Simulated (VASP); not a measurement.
HfTeSe, 3 atoms in the cell. It takes space group P3m1 (No. 156, trigonal). The conventional cell has a = 3.884 Å, b = 3.884 Å, c = 6.770 Å, α = 90.00°, β = 90.00°, γ = 120.00°. Hf (site symmetry 3m) has 3 Se at 2.67 Å and 3 Te at 2.89 Å as nearest neighbours. Te (site symmetry 3m) has 3 Hf at 2.89 Å as nearest neighbours. Se (site symmetry 3m) has 3 Hf at 2.67 Å as nearest neighbours. The cell comes from a database or a generator and needn't be the stable form of this composition.

| Item | Value |
| --- | --- |
| Program | VASP 6.6.1 |
| Task | relaxation of cell and atoms |
| Functional | PBEsol |
| Potentials or basis | VASP PAW PBE potentials, release 64 (Hf_pv, Te, Se) |
| Cutoff | 600 eV |
| k mesh | 8 × 8 × 4 |
| Occupations | fermi-dirac, width 0.05 eV |
| Spin | no spin polarisation |
| Further INCAR settings | ALGO = Normal; EDIFF = 1e-06; IBRION = 2; EDIFFG = -0.01; NSW = 40; ISIF = 3 |

Potentials or basis: VASP PAW PBE potentials, release 64 (Hf_pv, Te, Se).

Launch:

```console
$ cat potpaw_PBE.64/Hf_pv/POTCAR potpaw_PBE.64/Te/POTCAR potpaw_PBE.64/Se/POTCAR > POTCAR
$ mpirun -np 1 vasp_std > vasp.out
```

Hardware: 1 thread of Intel(R) Xeon(R) Platinum 8259CL CPU @ 2.50GHz (Skylake/Cascade Lake), with other jobs on the host.

**Question.** Estimate the wall time of this run.

**Answer.** It took 12 min on 1 thread of Intel(R) Xeon(R) Platinum 8259CL CPU @ 2.50GHz (Skylake/Cascade Lake), on a shared host, peak memory 0.29 GiB. Counts: scf iterations 155, k points 35, ion steps 26.
